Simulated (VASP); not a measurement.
**VASP 6.6.1 run: RbCaBr3**

INCAR

```
ISYM = 3
ISMEAR = -1
EDIFF = 1E-7
NSW = 0
SIGMA = 0.02
LREAL = .FALSE.
ISIF = 2
ENCUT = 520
LWAVE = .FALSE.
LASPH = .TRUE.
NBANDS = 28
LCHARG = .FALSE.
PREC = Accurate
NELM = 88
GGA = PE
IBRION = -1
```

KPOINTS

```
KPOINTS created by Atomic Simulation Environment
0
Gamma
4 4 4
0 0 0
```

POSCAR

```
Rb Ca Br
 1.0000000000000000
     5.6743619515224522   -0.0000000000000000    0.0000000000000000
    -0.0000000000000000    5.6743619515224522   -0.0000000000000000
     0.0000000000000000   -0.0000000000000000    5.6743619515224522
 Rb  Ca  Br
   1   1   3
Cartesian
  2.8371809757612256  2.8371809757612256  2.8371809757612256
  0.0000000000000000 -0.0000000000000000 -0.0000000000000000
  2.8371809757612256 -0.0000000000000000  0.0000000000000000
 -0.0000000000000000  2.8371809757612256 -0.0000000000000000
  0.0000000000000000 -0.0000000000000000  2.8371809757612256
```

The recommended PBE PAW datasets give the neutral cell 40 valence electrons.

Command

```
mpirun -np 1 vasp_std
```

Question: Predict the outcome of this run.

Answer: VASP stopped with an error.

OSZICAR

```
N       E                     dE             d eps       ncg     rms          rms(c)
DAV:   1     0.312431847252E+03    0.31243E+03   -0.17534E+04   560   0.124E+03
DAV:   2     0.714653331816E+01   -0.30529E+03   -0.29867E+03   708   0.275E+02
DAV:   3    -0.170810850131E+02   -0.24228E+02   -0.24157E+02   792   0.759E+01
DAV:   4    -0.178552614343E+02   -0.77418E+00   -0.77244E+00   972   0.121E+01
DAV:   5    -0.178700492098E+02   -0.14788E-01   -0.14787E-01   776   0.124E+00
```

Standard output (part)

```
POSCAR found type information on POSCAR RbCaBr
 POSCAR found :  3 types and       5 ions
 LDA part: xc-table for (Slater+PW92), standard interpolation
 POSCAR, INCAR and KPOINTS ok, starting setup
 WAVECAR not read
 entering main loop
|                     _     ____    _    _    _____     _                     |
|                    | |   | |_) | | |  | | | |  __    | |                    |
|                    |_|   |  _ <  | |  | | | | |_ |   |_|                    |
|                     _    | |_) | | |__| | | |__| |    _                     |
|     internal error in CHECK_FULL_KPOINTS: KPOINTS_FULL not properly         |
|     initialised                                                             |
|     If you are not a developer, you should not encounter this problem.      |
|     Please submit a bug report.                                             |
```

The VASP run behind this (5 atoms in its input) lasted 13 s of wall time on one MPI rank of Intel Xeon Platinum 8488C. The host was shared, so the time is rough.
